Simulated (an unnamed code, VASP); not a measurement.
# PRhO4 (Imma): VASP beside the unnamed code

Wanted: the spread between two codes on one cell, functional and k mesh. The structure shown is the start of the unnamed-code relaxation below; VASP solves that cell, so the two are compared at the walk's first step.

Method: plane waves, with VASP 6.6.1 beside it; PBEsol, in the unnamed code.

**1. The starting structure**

It takes space group Imma (No. 74, orthorhombic). Conventional cell: a = 10.409 Å, b = 13.156 Å, c = 6.408 Å, α = 90.00°, β = 90.00°, γ = 90.00°. Nearest to P lie 4 O at 1.49 to 1.61 Å. Nearest to P lie 4 O at 1.51 to 1.58 Å. Nearest to Rh lie 6 O at 2.01 to 2.06 Å. Nearest to Rh lie 6 O at 2.02 to 2.04 Å. Nearest to O lie 1 P at 1.61 Å and 2 Rh at 2.02 to 2.03 Å. Nearest to O lie 1 P at 1.49 Å and 1 Rh at 2.01 Å. Farther neighbours and most contacts between anions are not listed.

**2. The unnamed code: relaxation, PBEsol**

The unnamed code runs on its default PAW (the set named soft_2) files.

The two programs are compared at the cell with which this relaxation starts, whose forces are those of its first step.

Contents of input.yaml:

```yaml
crystal:
  lattice:
    - [-5.204708, 6.5781212, 3.2039472]
    - [5.204708, -6.5781212, 3.2039472]
    - [5.204708, 6.5781212, -3.2039472]
  atoms:
    - { symbol: P, position: [0.67400404, 0.0, 0.17400404] }
    - { symbol: P, position: [0.32599596, 0.5, 0.32599596] }
    - { symbol: P, position: [0.32599596, 0.0, 0.82599596] }
    - { symbol: P, position: [0.67400404, 0.5, 0.67400404] }
    - { symbol: P, position: [0.830238, 0.080238, 0.75] }
    - { symbol: P, position: [0.169762, 0.919762, 0.25] }
    - { symbol: Rh, position: [0.11853677, 0.5, 0.11853677] }
    - { symbol: Rh, position: [0.88146323, 0.0, 0.38146323] }
    - { symbol: Rh, position: [0.88146323, 0.5, 0.88146323] }
    - { symbol: Rh, position: [0.11853677, 0.0, 0.61853677] }
    - { symbol: Rh, position: [0.5, 0.0, 0.5] }
    - { symbol: Rh, position: [0.0, 0.0, 0.0] }
    - { symbol: O, position: [0.78423004, 0.91504287, 0.14398476] }
    - { symbol: O, position: [0.27105811, 0.64024528, 0.35601524] }
    - { symbol: O, position: [0.21576996, 0.35975472, 0.13081283] }
    - { symbol: O, position: [0.72894189, 0.08495713, 0.36918717] }
    - { symbol: O, position: [0.21576996, 0.08495713, 0.85601524] }
    - { symbol: O, position: [0.72894189, 0.35975472, 0.64398476] }
    - { symbol: O, position: [0.78423004, 0.64024528, 0.86918717] }
    - { symbol: O, position: [0.27105811, 0.91504287, 0.63081283] }
    - { symbol: O, position: [0.57792966, 0.2150687, 0.91399926] }
    - { symbol: O, position: [0.80106944, 0.6639304, 0.58600074] }
    - { symbol: O, position: [0.42207034, 0.3360696, 0.63713904] }
    - { symbol: O, position: [0.19893056, 0.7849313, 0.86286096] }
    - { symbol: O, position: [0.20172751, 0.04809691, 0.1536306] }
    - { symbol: O, position: [0.39446631, 0.04809691, 0.3463694] }
    - { symbol: O, position: [0.79827249, 0.95190309, 0.8463694] }
    - { symbol: O, position: [0.60553369, 0.95190309, 0.6536306] }
    - { symbol: O, position: [0.97606136, 0.10405126, 0.6279899] }
    - { symbol: O, position: [0.97606136, 0.34807146, 0.8720101] }
    - { symbol: O, position: [0.02393864, 0.65192854, 0.1279899] }
    - { symbol: O, position: [0.02393864, 0.89594874, 0.3720101] }
    - { symbol: O, position: [0.80106944, 0.2150687, 0.13713904] }
    - { symbol: O, position: [0.57792966, 0.6639304, 0.36286096] }
    - { symbol: O, position: [0.19893056, 0.3360696, 0.41399926] }
    - { symbol: O, position: [0.42207034, 0.7849313, 0.08600074] }
basis:
  ecutwfc: 420
  xc_grid: 2
hamiltonian:
  xc: pbesol
kpoints:
  mp_grid: { grid: [5, 5, 5] }
scf:
  occupations: { method: fermi_dirac, width: 0.01 }
  max_iter: 150
output:
  forces: true
  stress: true
relax:
  f_tol: 0.01
  max_steps: 60
  cell: {}
checkpoint:
  write: "../pbesol.run"
  compress: false
  write_wavefunctions: false
  write_every: 100000
```

Command:

```console
> dft run input.yaml --threads 4 --pin off --max-ram 6594MiB --backend cpu --events-out ev --progress --plain --runs-dir out
```

Numbers of over 12 decimals in the logs are rounded to 6 here.

Log:

```text
Engine: dft, x86_64-unknown-linux-gnu
Pseudopotentials: kind: paw
Pseudopotential: P, paw, valence charge 5, recommended cutoff 420 eV (normal), P.paw
Pseudopotential: Rh, paw, valence charge 17, recommended cutoff 420 eV (normal), Rh.paw
Pseudopotential: O, paw, valence charge 6, recommended cutoff 420 eV (normal), O.paw
Functional definition: PBEsol
  exchange = pbesol_x
  correlation = pbesol_c
Crystal: 36 atoms, lattice volume = 438.777 Å³
Basis set: ecut = 420 eV, 8587 PW (Γ), exchange–correlation on 128×128×128 points (8 copies of the dense FFT grid, shifted against one another)
Bands: 174, of which v1, the nominal top of the filled ones, is band 138 counted from 1 (137 counted from 0)
Symmetry: 8 space group operations
Space group: Imma (ITA 74), of the structure as read, at distance tolerance 7.6e-5 Å
k-points: 27 of 125
Non-local potential: P, projectors of the file, l = 0: 2, l = 1: 2, l = 2: 2
Non-local potential: Rh, projectors of the file, l = 0: 3, l = 1: 2, l = 2: 2, l = 3: 1
Non-local potential: O, projectors of the file, l = 0: 2, l = 1: 2, l = 2: 1
PAW form: soft (Blöchl's): semilocal exchange-correlation on the pseudo side does not see the compensation charge
PAW frozen core: P, regenerated for the run's functional, and the local potential with it (the file was generated under x = pbe(κ = 0.804, μ = 0.219515), c = pbe(β = 0.066725))
PAW frozen core: Rh, regenerated for the run's functional, and the local potential with it (the file was generated under x = pbe(κ = 0.804, μ = 0.219515), c = pbe(β = 0.066725))
PAW frozen core: O, regenerated for the run's functional, and the local potential with it (the file was generated under x = pbe(κ = 0.804, μ = 0.219515), c = pbe(β = 0.066725))
PAW one-centre angular grid: P, 110 points (default); XC on 64 Gauss nodes
PAW one-centre angular grid: Rh, 590 points (default); XC on 64 Gauss nodes
PAW one-centre angular grid: O, 110 points (default); XC on 64 Gauss nodes
Initial density: superposition of atomic densities (neutral atoms: chi_scale 0, normalization atom), corrected by the library's trained network
Initial wavefunctions: pseudopotential atomic-orbital guess
Functional: x = pbesol(κ = 0.804, μ = 0.123457), c = pbesol(β = 0.046)
SCF iter   1: F=—  HF=-55928.775908 eV  |F-HF|=—  |Δ(HF+E_count)|=         —  Δρ=1.59e-2  dr2=7.01e-1  ethr=1.77e-3  ⟨swp⟩=7.0  Hψ=21280  notcnv=0  defer=486
preconditioner: auto → Resta (q_TF=auto, 2.525 Å⁻¹)  ε∞=4.8  [insulator: Δε(μ)=1.002 eV  Ē_g=13.741 eV  σ=0.010 eV  W_gap=1.00  n_scr=126 (ndim 8)  ℏωp=26.8 eV  f_vac=0.184  D(μ)=0.00/eV (n_scr^D=0)  ε∞_Penn≈4.8]
SCF iter   2: F=—  HF=-55928.595130 eV  |F-HF|=—  |Δ(HF+E_count)|=   1.81e-1  Δρ=5.07e-3  dr2=7.01e-2  ethr=2.54e-4  ⟨swp⟩=2.1  Hψ=7854  notcnv=0  defer=797
SCF iter   3: F=—  HF=-55928.587315 eV  |F-HF|=—  |Δ(HF+E_count)|=   7.81e-3  Δρ=2.29e-3  dr2=1.26e-2  ethr=2.54e-5  ⟨swp⟩=3.4  Hψ=6550  notcnv=0  defer=797
SCF iter   4: F=—  HF=-55928.586483 eV  |F-HF|=—  |Δ(HF+E_count)|=   8.31e-4  Δρ=8.84e-4  dr2=2.18e-3  ethr=4.58e-6  ⟨swp⟩=2.6  Hψ=6466  notcnv=0  defer=797
SCF iter   5: F=—  HF=-55928.587211 eV  |F-HF|=—  |Δ(HF+E_count)|=   7.28e-4  Δρ=4.28e-4  dr2=1.12e-3  ethr=7.89e-7  ⟨swp⟩=2.3  Hψ=7646  notcnv=0  defer=797
SCF iter   6: F=—  HF=-55928.587202 eV  |F-HF|=—  |Δ(HF+E_count)|=   8.61e-6  Δρ=1.52e-4  dr2=9.22e-5  ethr=4.05e-7  ⟨swp⟩=2.9  Hψ=6392  notcnv=0  defer=797
SCF iter   7: F=—  HF=-55928.586790 eV  |F-HF|=—  |Δ(HF+E_count)|=   4.12e-4  Δρ=8.13e-5  dr2=3.01e-5  ethr=3.34e-8  ⟨swp⟩=2.9  Hψ=7192  notcnv=0  defer=797
SCF iter   8: F=—  HF=-55928.586802 eV  |F-HF|=—  |Δ(HF+E_count)|=   1.16e-5  Δρ=2.48e-5  dr2=3.78e-6  ethr=1.09e-8  ⟨swp⟩=2.0  Hψ=6619  notcnv=0  defer=797
SCF iter   9: F=—  HF=-55928.586805 eV  |F-HF|=—  |Δ(HF+E_count)|=   3.18e-6  Δρ=9.15e-6  dr2=5.67e-7  ethr=1.37e-9  ⟨swp⟩=2.0  Hψ=6240  notcnv=0  defer=797
SCF iter  10: F=—  HF=-55928.586806 eV  |F-HF|=—  |Δ(HF+E_count)|=   6.30e-7  Δρ=9.54e-6  dr2=3.56e-7  ethr=3.62e-11  ⟨swp⟩=5.0  Hψ=17564  notcnv=0
SCF iter  11: F=-55928.586806 eV  HF=-55928.586806 eV  |F-HF|=2.60e-8  |Δ(HF+E_count)|=   1.85e-8  Δρ=2.37e-6  dr2=2.62e-8  ethr=3.62e-11  ⟨swp⟩=3.0  Hψ=16936  notcnv=0
SCF 1 converged in 11 iterations: F = -55928.586806 eV  dr2 = 2.62e-8
  greatest PAW one-centre occupation: 1.000 electrons in one spin orbital (limit 2), on the Rh atom at site 11 (counted from 0), in its partial waves of l = 0
relax step   1: F+E_penalty+E_count = -55928.58680569 eV  Δ(F+E_penalty+E_count) = +0.000e0 eV  max|allowed force component| = 7.174e-1 eV/Å  Δτ_max = 0.0000 Å  P = +0.811 GPa  Ω = 438.777 Å³  (11 SCF iters, dr2 threshold 1.00e-7 eV, accepted)
[...]
relax step   9: F+E_penalty+E_count = -55928.73273800 eV  Δ(F+E_penalty+E_count) = -7.340e-4 eV  max|allowed force component| = 2.247e-3 eV/Å  Δτ_max = 0.0006 Å  P = -0.004 GPa  Ω = 435.519 Å³  energy of the carried Pulay correction = +7.051e-4 eV  (6 SCF iters, dr2 threshold 1.09e-8 eV, accepted)
[...]
relax step  10: F+E_penalty+E_count = -55928.73192290 eV  Δ(F+E_penalty+E_count) = +8.151e-4 eV  max|allowed force component| = 2.235e-3 eV/Å  Δτ_max = 0.0000 Å  P = -0.006 GPa  Ω = 435.519 Å³  stress off target by 6.67e-3 GPa  SCF on the basis re-selected at this cell (its energy is not comparable with the rows above)  (5 SCF iters)
basis re-selected at this cell: Δ(F+E_penalty+E_count) = +8.151e-4 eV, ΔP = -0.001 GPa vs the last step (what re-selecting the basis moved, of the pressure what is left beyond the Pulay correction that the steps carried, after the strain that the cell walked since its last selection, with what the two solves' SCF thresholds leave and, on support functions, any second-order correction that the steps lacked; it is no m [...]
SCF converged after 5 iterations
Free energy (F): -55928.731923 eV
Harris-Foulkes:  -55928.731923 eV  (|F-HF|=1.75e-10)
Internal energy: -55928.731923 eV  (E = F + TS)
E sigma→0 (E₀):  -55928.731923 eV
Fermi energy:    7.925435 eV
--- Per-component energies (eV) ---
  E_band       = -2384.434960
  E_kinetic    = 8124.875881
  E_local      = -30867.906956  (includes V_loc(G=0)·N_el)
  E_nonlocal   = 3491.972858
  E_hartree    = 11840.222316
  E_xc         = -3435.634338
  E_vxc        = -4271.855083  (∫ρ·V_xc dr)
  E_paw        = -28132.390702  (= ΣΔE_a)
  E_vpaw       = -2542.031878  (= ΣTr[D̂ρ^β])
  E_aug_tail   = 0.066789  (compensation charges beyond the density's cutoff)
  E_ewald      = -16952.718456
  E_core_change = 2.780684  (= ΣΔE_core)
  E_smearing   = -0.000000  (= −TS)
  E_closure    = 0.000000  (closes the sum)
  Σ components = -55928.731923   (vs F -55928.731923, Δ=0.00e0)
--- Forces (eV/Å), atoms counted from 1 ---
  atom   1  P      0.00000000     0.00041010     0.00000000
  atom   2  P      0.00000000    -0.00041010     0.00000000
  atom   3  P      0.00000000    -0.00041010     0.00000000
  atom   4  P      0.00000000     0.00041010     0.00000000
  atom   5  P      0.00000000     0.00000000    -0.00074605
  atom   6  P      0.00000000     0.00000000     0.00074605
  atom   7  Rh     0.00000000    -0.00223483     0.00000000
  atom   8  Rh    -0.00000000     0.00223483     0.00000000
  atom   9  Rh     0.00000000     0.00223483     0.00000000
  atom  10  Rh     0.00000000    -0.00223483    -0.00000000
  atom  11  Rh     0.00000000     0.00000000     0.00000000
  atom  12  Rh     0.00000000     0.00000000     0.00000000
  atom  13  O     -0.00026574    -0.00031600     0.00010676
  atom  14  O      0.00026574     0.00031600     0.00010676
  atom  15  O     -0.00026574     0.00031600    -0.00010676
  atom  16  O      0.00026574    -0.00031600    -0.00010676
  atom  17  O      0.00026574     0.00031600    -0.00010676
  atom  18  O     -0.00026574    -0.00031600    -0.00010676
  atom  19  O      0.00026574    -0.00031600     0.00010676
  atom  20  O     -0.00026574     0.00031600     0.00010676
  atom  21  O     -0.00002910     0.00017627     0.00047878
  atom  22  O      0.00002910    -0.00017627     0.00047878
  atom  23  O     -0.00002910    -0.00017627    -0.00047878
  atom  24  O      0.00002910     0.00017627    -0.00047878
[...]
atom  29  O     -0.00027925     0.00000000     0.00009760
  atom  30  O      0.00027925     0.00000000     0.00009760
  atom  31  O     -0.00027925     0.00000000    -0.00009760
  atom  32  O      0.00027925     0.00000000    -0.00009760
  atom  33  O     -0.00002910    -0.00017627     0.00047878
  atom  34  O      0.00002910     0.00017627     0.00047878
  atom  35  O     -0.00002910     0.00017627    -0.00047878
  atom  36  O      0.00002910    -0.00017627    -0.00047878
  max |Σ_I F_I| component: 3.04e-18 eV/Å
--- Stress (GPa, compression-positive) ---
       -0.005760       0.000000       0.000000
        0.000000      -0.006667       0.000000
        0.000000       0.000000      -0.004434
  P = ⅓ Tr σ = -0.0056 GPa (-0.056 kbar)
--- Relaxed structure (8 steps of the walk, 8 accepted, 2 SCFs on fresh bases) ---
  F+E_penalty+E_count = -55928.73192290 eV   max|allowed force component| = 2.235e-3 eV/Å   (the final SCF, on the basis selected at the relaxed cell)
  cell:  # Å, volume = 435.5187 Å³
    - [-5.190458, 6.567064, 3.194257]
    - [5.190458, -6.567064, 3.194257]
    - [5.190458, 6.567064, -3.194257]
  atoms:
    - { symbol: P, position: [0.674477, 0.0, 0.174477] }
    - { symbol: P, position: [0.325523, 0.5, 0.325523] }
    - { symbol: P, position: [0.325523, -5.551115123125783e-17, 0.825523] }
    - { symbol: P, position: [0.674477, 0.5, 0.674477] }
    - { symbol: P, position: [0.829053, 0.079053, 0.750000] }
    - { symbol: P, position: [0.170947, 0.920947, 0.25] }
    - { symbol: Rh, position: [0.118657, 0.5, 0.118657] }
    - { symbol: Rh, position: [0.881343, 5.551115123125783e-17, 0.381343] }
    - { symbol: Rh, position: [0.881343, 0.5, 0.881343] }
    - { symbol: Rh, position: [0.118657, 2.7755575615628914e-17, 0.618657] }
    - { symbol: Rh, position: [0.5, 0, 0.5] }
    - { symbol: Rh, position: [0, 0, 0] }
    - { symbol: O, position: [0.784927, 0.912980, 0.144291] }
    - { symbol: O, position: [0.268689, 0.640637, 0.355709] }
    - { symbol: O, position: [0.215073, 0.359363, 0.128053] }
    - { symbol: O, position: [0.731311, 0.087020, 0.371947] }
    - { symbol: O, position: [0.215073, 0.087020, 0.855709] }
    - { symbol: O, position: [0.731311, 0.359363, 0.644291] }
    - { symbol: O, position: [0.784927, 0.640637, 0.871947] }
    - { symbol: O, position: [0.268689, 0.912980, 0.628053] }
    - { symbol: O, position: [0.579949, 0.216964, 0.915589] }
    - { symbol: O, position: [0.801376, 0.664360, 0.584411] }
    - { symbol: O, position: [0.420051, 0.335640, 0.637016] }
    - { symbol: O, position: [0.198624, 0.783036, 0.862984] }
    - { symbol: O, position: [0.203973, 0.051151, 0.152822] }
    - { symbol: O, position: [0.398329, 0.051151, 0.347178] }
    - { symbol: O, position: [0.796027, 0.948849, 0.847178] }
    - { symbol: O, position: [0.601671, 0.948849, 0.652822] }
    - { symbol: O, position: [0.977048, 0.103830, 0.626783] }
    - { symbol: O, position: [0.977048, 0.350265, 0.873217] }
    - { symbol: O, position: [0.022952, 0.649735, 0.126783] }
    - { symbol: O, position: [0.022952, 0.896170, 0.373217] }
    - { symbol: O, position: [0.801376, 0.216964, 0.137016] }
    - { symbol: O, position: [0.579949, 0.664360, 0.362984] }
    - { symbol: O, position: [0.198624, 0.335640, 0.415589] }
    - { symbol: O, position: [0.420051, 0.783036, 0.084411] }
```

Elapsed: 4.1 min, on 4 threads of Intel Xeon Platinum 8488C (Sapphire Rapids), shared host; peak memory 2.7 GiB.

In the SCF lines HF is the Harris–Foulkes energy and dr2 the Hartree energy of the density residual, in eV; the loop may stop once dr2 is under the threshold and the program's other checks hold. Hψ counts applications of the Hamiltonian.

(Continued in part 2 of 2.)

[Lines on the potential files, build, host, timing and source positions are cut from VASP's logs without a mark.]

[Logs are printed without paths, hosts, clocks, repeated set-up lines and the standing remarks that a program may print on its own settings, such as how far it seeks lower states.]

[Hosts, paths, dates, database ids (printed as entryN), source tags and the programs' standing remarks are cut or masked in the printed files.]

[VASP runs that did not converge can be left out without a line of their own.]
